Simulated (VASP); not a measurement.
# Ni3Pt (I4/mmm) in VASP: a series of runs

The runs below take Ni3Pt through single point, with PBEsol, LDA.

All numbers are computed with VASP 6.6.1; they aren't measurements. Logs are shortened: lines on timing, memory, paths and dates and some standing lists are left out, and cuts for length are marked.

**1. The cell of the first run**

The structure is tetragonal, space group I4/mmm (No. 139). The conventional cell has a = 3.630 Å, b = 3.630 Å, c = 7.207 Å, α = 90.00°, β = 90.00°, γ = 90.00°. Pt (site symmetry 4/mmm) has 12 Ni at 2.56 to 2.57 Å within 3.4 Å. Within 3.4 Å of Ni (site symmetry 4/mmm) lie 8 Ni at 2.56 Å and 4 Pt at 2.57 Å. Ni (site symmetry -4m2) has 4 Pt at 2.56 Å and 8 Ni at 2.56 to 2.57 Å within 3.4 Å.

**2. Single point, PBEsol, collinear spin, ferromagnetic start**

The input, INCAR:

```
SYSTEM = Ni3Pt
PREC = Accurate
ENCUT = 520
EDIFF = 1E-6
ISMEAR = -1
SIGMA = 0.05
LREAL = .False.
LASPH = .True.
NELM = 150
ALGO = Fast
ISIF = 2
LWAVE = .False.
LCHARG = .False.
ISPIN = 2
MAGMOM = 0 1 1 1
LORBIT = 11
LMAXMIX = 4
GGA = PS
NBANDS = 32
```

The input, KPOINTS:

```
Automatic mesh
0
Gamma
  10 10 10
  0 0 0
```

The input, POSCAR:

```
Ni3Pt
1.0
   -1.8148681900      1.8148681900      3.6033856000
    1.8148681900     -1.8148681900      3.6033856000
    1.8148681900      1.8148681900     -3.6033856000
Pt Ni
1 3
Direct
    0.0000000000      0.0000000000      0.0000000000
    0.5000000000      0.5000000000      0.0000000000
    0.2500000000      0.7500000000      0.5000000000
    0.7500000000      0.2500000000      0.5000000000
```

Potentials or basis: VASP PAW PBE potentials, release 64 (Pt, Ni).

The run is started by

```sh
> cat potpaw_PBE.64/Pt/POTCAR potpaw_PBE.64/Ni/POTCAR > POTCAR
> mpirun -np 1 vasp_std > vasp.out
```

OUTCAR:

```text
SYSTEM = Ni3Pt
   PREC = Accurate
   ENCUT = 520
   EDIFF = 1E-6
   ISMEAR = -1
   LREAL = .False.
   LASPH = .True.
   NELM = 150
   ISIF = 2
   ISPIN = 2
   LORBIT = 11
   GGA = PS

 ion  position               nearest neighbor table
   1  0.000  0.000  0.000-   4 2.56   3 2.56   3 2.56   4 2.56   3 2.56   4 2.56   4 2.56   3 2.56
                             2 2.57   2 2.57   2 2.57   2 2.57
   2  0.500  0.500  0.000-   3 2.56   4 2.56   3 2.56   4 2.56   3 2.56   4 2.56   3 2.56   4 2.56
                             1 2.57   1 2.57   1 2.57   1 2.57
   3  0.250  0.750  0.500-   1 2.56   2 2.56   1 2.56   2 2.56   1 2.56   2 2.56   1 2.56   2 2.56
                             4 2.57   4 2.57   4 2.57   4 2.57
   4  0.750  0.250  0.500-   2 2.56   1 2.56   1 2.56   2 2.56   1 2.56   2 2.56   2 2.56   1 2.56
                             3 2.57   3 2.57   3 2.57   3 2.57

  LATTYP: Found a body centered tetragonal cell.
 ALAT       =     3.6297363800
 C/A-ratio  =     1.9854806095

  Lattice vectors:

 A1 = (  -1.8148681900,   1.8148681900,   3.6033856000)
 A2 = (   1.8148681900,  -1.8148681900,   3.6033856000)
 A3 = (   1.8148681900,   1.8148681900,  -3.6033856000)

Analysis of symmetry for initial positions (statically):
=====================================================================
 Subroutine PRICEL returns:
 Original cell was already a primitive cell.

 Routine SETGRP: Setting up the symmetry group for a
 body centered tetragonal supercell.

 Subroutine GETGRP returns: Found 16 space group operations
 (whereof 16 operations were pure point group operations)
 out of a pool of 16 trial point group operations.

The static configuration has the point symmetry D_4h.

Analysis of symmetry for dynamics (positions and initial velocities):
=====================================================================
 Subroutine PRICEL returns:
 Original cell was already a primitive cell.

 Routine SETGRP: Setting up the symmetry group for a
 body centered tetragonal supercell.

 Subroutine GETGRP returns: Found 16 space group operations
 (whereof 16 operations were pure point group operations)
 out of a pool of 16 trial point group operations.

The dynamic configuration has the point symmetry D_4h.

Analysis of structural, dynamic, and magnetic symmetry:
=====================================================================
 Subroutine PRICEL returns:
 Original cell was already a primitive cell.

 Routine SETGRP: Setting up the symmetry group for a
 body centered tetragonal supercell.

 Subroutine GETGRP returns: Found 16 space group operations
 (whereof 16 operations were pure point group operations)
 out of a pool of 16 trial point group operations.

The overall configuration has the point symmetry D_4h.

 Subroutine INISYM returns: Found 16 space group operations
 (whereof 16 operations are pure point group operations),
 and found     1 'primitive' translations

----------------------------------------------------------------------------------------

                                     Primitive cell

  volume of cell :      47.4746

  direct lattice vectors                    reciprocal lattice vectors
    -1.814868190  1.814868190  3.603385600     0.000000000  0.275502101  0.138758394
     1.814868190 -1.814868190  3.603385600     0.275502101  0.000000000  0.138758394
     1.814868190  1.814868190 -3.603385600     0.275502101  0.275502101  0.000000000

  length of vectors
     4.424011853  4.424011853  4.424011853     0.308472527  0.308472527  0.389618808

  position of ions in fractional coordinates (direct lattice)
     0.000000000  0.000000000  0.000000000
     0.500000000  0.500000000  0.000000000
     0.250000000  0.750000000  0.500000000
     0.750000000  0.250000000  0.500000000

  ion indices of the primitive-cell ions
   primitive index   ion index
                 1           1
                 2           2
                 3           3
                 4           4

----------------------------------------------------------------------------------------

 KPOINTS: Automatic mesh

Automatic generation of k-mesh.
 Grid dimensions read from file:
 generate k-points for:   10   10   10

 Generating k-lattice:

  Cartesian coordinates                     Fractional coordinates (reciprocal lattice)
     0.000000000  0.027550210  0.013875839     0.100000000  0.000000000 -0.000000000
     0.027550210  0.000000000  0.013875839     0.000000000  0.100000000 -0.000000000
     0.027550210  0.027550210  0.000000000     0.000000000  0.000000000  0.100000000

  Length of vectors
     0.030847253  0.030847253  0.038961881

  Shift w.r.t. Gamma in fractional coordinates (k-lattice)
     0.000000000  0.000000000  0.000000000

 Subroutine IBZKPT returns following result:
 ===========================================

 Found    102 irreducible k-points:

 Following reciprocal coordinates:
            Coordinates               Weight
  0.000000  0.000000  0.000000      1.000000
  0.100000  0.000000  0.000000      8.000000
  0.200000  0.000000  0.000000      8.000000
  0.300000 -0.000000  0.000000      8.000000
  0.400000  0.000000  0.000000      8.000000
  0.500000  0.000000  0.000000      4.000000
[... 16 lines left out ...]
  0.300000  0.300000  0.000000      8.000000
  0.400000  0.300000  0.000000     16.000000
 [... further k-points ...]
   k-points           NKPTS =    102   k-points in BZ     NKDIM =    102   number of bands    NBANDS=     32
   number of dos      NEDOS =    301   number of ions     NIONS =      4
   total plane-waves  NPLWV =  46656
   dimension x,y,z NGX =    36 NGY =   36 NGZ =   36
   dimension x,y,z NGXF=    72 NGYF=   72 NGZF=   72
   ions per type =               1   3
   NGX,Y,Z   is equivalent  to a cutoff of  13.53, 13.53, 13.53 a.u.
   NGXF,Y,Z  is equivalent  to a cutoff of  27.06, 27.06, 27.06 a.u.
 SYSTEM =  Ni3Pt
   PREC   = accura    normal or accurate (medium, high low for compatibility)
   ISTART =      0    job   : 0-new  1-cont  2-samecut
   ICHARG =      2    charge: 1-file 2-atom 10-const
   ISPIN  =      2    spin polarized calculation?
   LNONCOLLINEAR =      F non collinear calculations
   LSORBIT =      F    spin-orbit coupling
   LASPH  =      T    aspherical Exc in radial PAW
   ENCUT  =  520.0 eV  38.22 Ry    6.18 a.u.   8.23  8.23  8.23*2*pi/ulx,y,z
   NELM   =    150;   NELMIN=  2; NELMDL= -5     # of ELM steps
   EDIFF  = 0.1E-05   stopping-criterion for ELM
   LREAL  =      F    real-space projection
   EDIFFG = 0.1E-04   stopping-criterion for IOM
   NSW    =      0    number of steps for IOM
   IBRION =     -1    ionic relax: 0-MD 1-quasi-New 2-CG
   NFREE  =      0    steps in history (QN), initial steepest desc. (CG)
   ISIF   =      2    stress and relaxation
   ISYM   =      2    0-nonsym 1-usesym 2-fastsym
   POTIM  = 0.5000    time-step for ionic-motion
   TEBEG  =    0.0;   TEEND  =   0.0 temperature during run
   PSTRESS=    0.0 pullay stress
   NELECT =      40.0000    total number of electrons
   NUPDOWN=      -1.0000    fix difference up-down
   EMIN   =  10.00;   EMAX   =-10.00  energy-range for DOS
   EFERMI =   0.00;   METHOD = LEGACY
   ISMEAR =    -1;   SIGMA  =   0.05  broadening in eV -4-tet -1-fermi 0-gaus
   EFERMI_NEDOS =   21; number of points for ismear=-14 and -15
   IALGO  =     68    algorithm
   IMIX   =      4    mixing-type and parameters
     AMIX     =   0.40;   BMIX     =  1.00
     AMIX_MAG =   1.60;   BMIX_MAG =  1.00
  volume/ion in A,a.u.               =      11.87        80.09
  Fermi-wavevector in a.u.,A,eV,Ry     =   1.546232  2.921954 32.529244  2.390832
  Thomas-Fermi vector in A             =   2.651497
   LORBIT       =     11    0 simple, 1 ext, 2 COOP (PROOUT), +10 PAW based schemes
   GGA     = PS    functional components
   LHFCALC =     F    Hartree Fock is set to
   AEXX    =    0.0000 exact exchange contribution
   IVDW    =     0    specifies the selected vdW correction
   LEPSILON=     F    determine dielectric tensor
   LRPA    =     F    only Hartree local field effects (RPA)
 spin polarized calculation
 RMM-DIIS sequential band-by-band and
  energy-cutoff  :      520.00
  volume of cell :       47.47
 maximum number of plane-waves:      1313
 NGX is ok and might be reduce to    36
   NGX = 17   NGY = 17   NGZ = 17

 number of electron      39.9999986 magnetization       2.3359931

 Free energy of the ion-electron system (eV)
  ---------------------------------------------------
  ext. energy  EPLUGINS =         0.00000000
  ---------------------------------------------------
  free energy    TOTEN  =       -25.66013294 eV

  energy without entropy =      -25.61024128  energy(sigma->0) =      -25.63518711

 E-fermi :   9.9050     XC(G=0): -13.5167

 val. band max:        9.9048574120   @ k =   0.2000   0.1000   0.1000
 cond. band min:       9.9050973725   @ k =   0.4000   0.4000   0.0000
 fundamental gap:      0.0002399605
 Fermi energy:         9.9050254346

 spin component 1

 k-point     1 :       0.0000    0.0000    0.0000
  band No.  band energies     occupation
      1       0.3505      1.00000
      2       4.2636      1.00000
      3       4.6260      1.00000
      4       4.7821      1.00000
      5       5.5450      1.00000
      6       5.5450      1.00000
[... 829 lines left out ...]
     31      26.7704      0.00000
     32      27.4127      0.00000

 [... further k-points ...]

 spin component 2

 k-point     1 :       0.0000    0.0000    0.0000
  band No.  band energies     occupation
      1       0.3651      1.00000
      2       4.5040      1.00000
      3       4.8243      1.00000
      4       5.1794      1.00000
      5       5.8180      1.00000
      6       5.8180      1.00000
[... 829 lines left out ...]
     31      26.8746      0.00000
     32      27.4628      0.00000

 [... further k-points ...]

------------------------ aborting loop because EDIFF is reached ----------------------------------------

  FORCE on cell =-STRESS in cart. coord.  units (eV):
  Direction    XX          YY          ZZ          XY          YZ          ZX
  --------------------------------------------------------------------------------------
  -------------------------------------------------------------------------------------
  Total       -1.3405523     -1.3405523     -1.2452002      0.0000000      0.0000000      0.0000000
  in kB      -45.2411297    -45.2411297    -42.0231745      0.0000000      0.0000000      0.0000000
  external PRESSURE =     -44.1684780 kB  Pullay stress =       0.0000000 kB

 VOLUME and BASIS-vectors are now :
 -----------------------------------------------------------------------------
  energy-cutoff  :      520.00
  volume of cell :       47.47
      direct lattice vectors                 reciprocal lattice vectors
    -1.814868190  1.814868190  3.603385600     0.000000000  0.275502101  0.138758394
     1.814868190 -1.814868190  3.603385600     0.275502101  0.000000000  0.138758394
     1.814868190  1.814868190 -3.603385600     0.275502101  0.275502101  0.000000000

 POSITION                                       TOTAL-FORCE (eV/Angst)
 -----------------------------------------------------------------------------------
      0.00000      0.00000      0.00000         0.000000     -0.000000      0.000000
      0.00000      0.00000      3.60339         0.000000     -0.000000      0.000000
      1.81487      0.00000      1.80169        -0.000000      0.000000     -0.000000
      0.00000      1.81487      1.80169         0.000000     -0.000000     -0.000000
 -----------------------------------------------------------------------------------
    total drift:                               -0.000000      0.000000      0.000000

  FREE ENERGIE OF THE ION-ELECTRON SYSTEM (eV)
  ---------------------------------------------------
  free  energy   TOTEN  =       -25.6601329389 eV

  energy  without entropy=      -25.6102412757  energy(sigma->0) =      -25.63518711

 total charge

# of ion       s       p       d       tot
------------------------------------------
    1        0.743   0.680   8.045   9.467
    2        0.472   0.494   8.330   9.296
    3        0.474   0.499   8.317   9.289
    4        0.474   0.499   8.317   9.289
--------------------------------------------------
tot          2.163   2.172  33.008  37.342

 magnetization (x)

# of ion       s       p       d       tot
------------------------------------------
    1       -0.005  -0.031   0.396   0.360
    2       -0.005  -0.014   0.664   0.644
    3       -0.005  -0.016   0.698   0.677
    4       -0.005  -0.016   0.698   0.677
--------------------------------------------------
tot         -0.021  -0.078   2.457   2.359
```

Wall time 4 min (1 thread of Intel Xeon 6975P-C (Granite Rapids), shared host); peak memory 0.4 GiB.

Results:

```
Free energy                                           : -25.6601 eV
Pressure                                              : -4.4 GPa
Net moment                                            : 2.34 μB per cell
Site moments                                          : Pt +0.36; Ni +0.64, +0.68 (each value once) μB
Valence electrons inside the program's atomic spheres : Pt 9.47; Ni 9.30, 9.29 (each value once)
```

Stress tensor (GPa, compression positive):
```
-4.52  0.00  0.00
 0.00 -4.52  0.00
 0.00  0.00 -4.20
```

Caveat: the cell stands under tension; the PAW data sets were made with another functional, which shifts forces and pressure a little; spin-orbit coupling is left out, which moves the levels of the heavy elements.

**3. Single point, LDA, collinear spin, ferromagnetic start**

The input, INCAR:

```
SYSTEM = Ni3Pt
  PREC = Accurate
  ENCUT = 520
  EDIFF = 1E-6
  ISMEAR = -1
  SIGMA = 0.05
  LREAL = .False.
  LASPH = .True.
  NELM = 150
  ALGO = Fast
  ISIF = 2
  LWAVE = .False.
  LCHARG = .False.
  ISPIN = 2
  MAGMOM = 0 1 1 1
  LORBIT = 11
  LMAXMIX = 4
  GGA = CA
  NBANDS = 32
```

KPOINTS is that of step 2.

POSCAR is that of step 2.

Potentials or basis: VASP PAW LDA potentials, release 64 (Pt, Ni).

The run is started by

```sh
> cat potpaw_LDA.64/Pt/POTCAR potpaw_LDA.64/Ni/POTCAR > POTCAR
> mpirun -np 1 vasp_std > vasp.out
```

It took 3.9 min on 1 thread of Intel Xeon 6975P-C (Granite Rapids), shared host; peak memory 0.36 GiB.

The run converged. Its results:

```yaml
Free_energy: -27.4275 eV
Pressure: -11.2 GPa
Net_moment: 2.15 μB per cell
Site_moments: Pt +0.34; Ni +0.58, +0.62 (each value once) μB
Valence_electrons_inside_the_program's_atomic_spheres: Pt 9.47; Ni 9.31, 9.30 (each value once)
```

Stress tensor (GPa, compression positive):
```
-11.39   0.00   0.00
  0.00 -11.39   0.00
  0.00   0.00 -10.83
```

Levels at points of the mesh, in eV from the Fermi level:
Spin up:
```csv
k point,band 19,band 20,band 21,band 22,band 23,band 24
"(0.00, 0.00, 0.00)",-0.23,-0.23,0.17,2.33,7.40,7.40
"(0.50, 0.00, 0.00)",-0.84,-0.50,-0.47,-0.07,3.60,4.91
"(0.50, 0.50, 0.00)",-0.37,-0.32,-0.28,-0.28,0.75,1.64
"(0.50, 0.50, 0.50)",-0.22,-0.15,-0.15,0.14,2.17,2.17
```
Spin down:
| k point | band 15 | band 16 | band 17 | band 18 | band 19 | band 20 | band 21 | band 22 | band 23 | band 24 |
| --- | --- | --- | --- | --- | --- | --- | --- | --- | --- | --- |
| (0.00, 0.00, 0.00) | -0.74 | -0.68 | 0.14 | 0.16 | 0.40 | 0.40 | 0.69 | 2.38 | 7.61 | 7.61 |
| (0.50, 0.00, 0.00) | -0.93 | -0.91 | -0.88 | -0.84 | -0.19 | 0.08 | 0.08 | 0.42 | 3.89 | 5.13 |
| (0.50, 0.50, 0.00) | -0.78 | -0.71 | -0.34 | -0.24 | 0.05 | 0.13 | 0.23 | 0.27 | 1.25 | 2.03 |
| (0.50, 0.50, 0.50) | -0.40 | -0.26 | 0.09 | 0.16 | 0.28 | 0.46 | 0.46 | 0.67 | 2.22 | 2.22 |

Caveat: the cell stands under tension; spin-orbit coupling is left out, which moves the levels of the heavy elements.
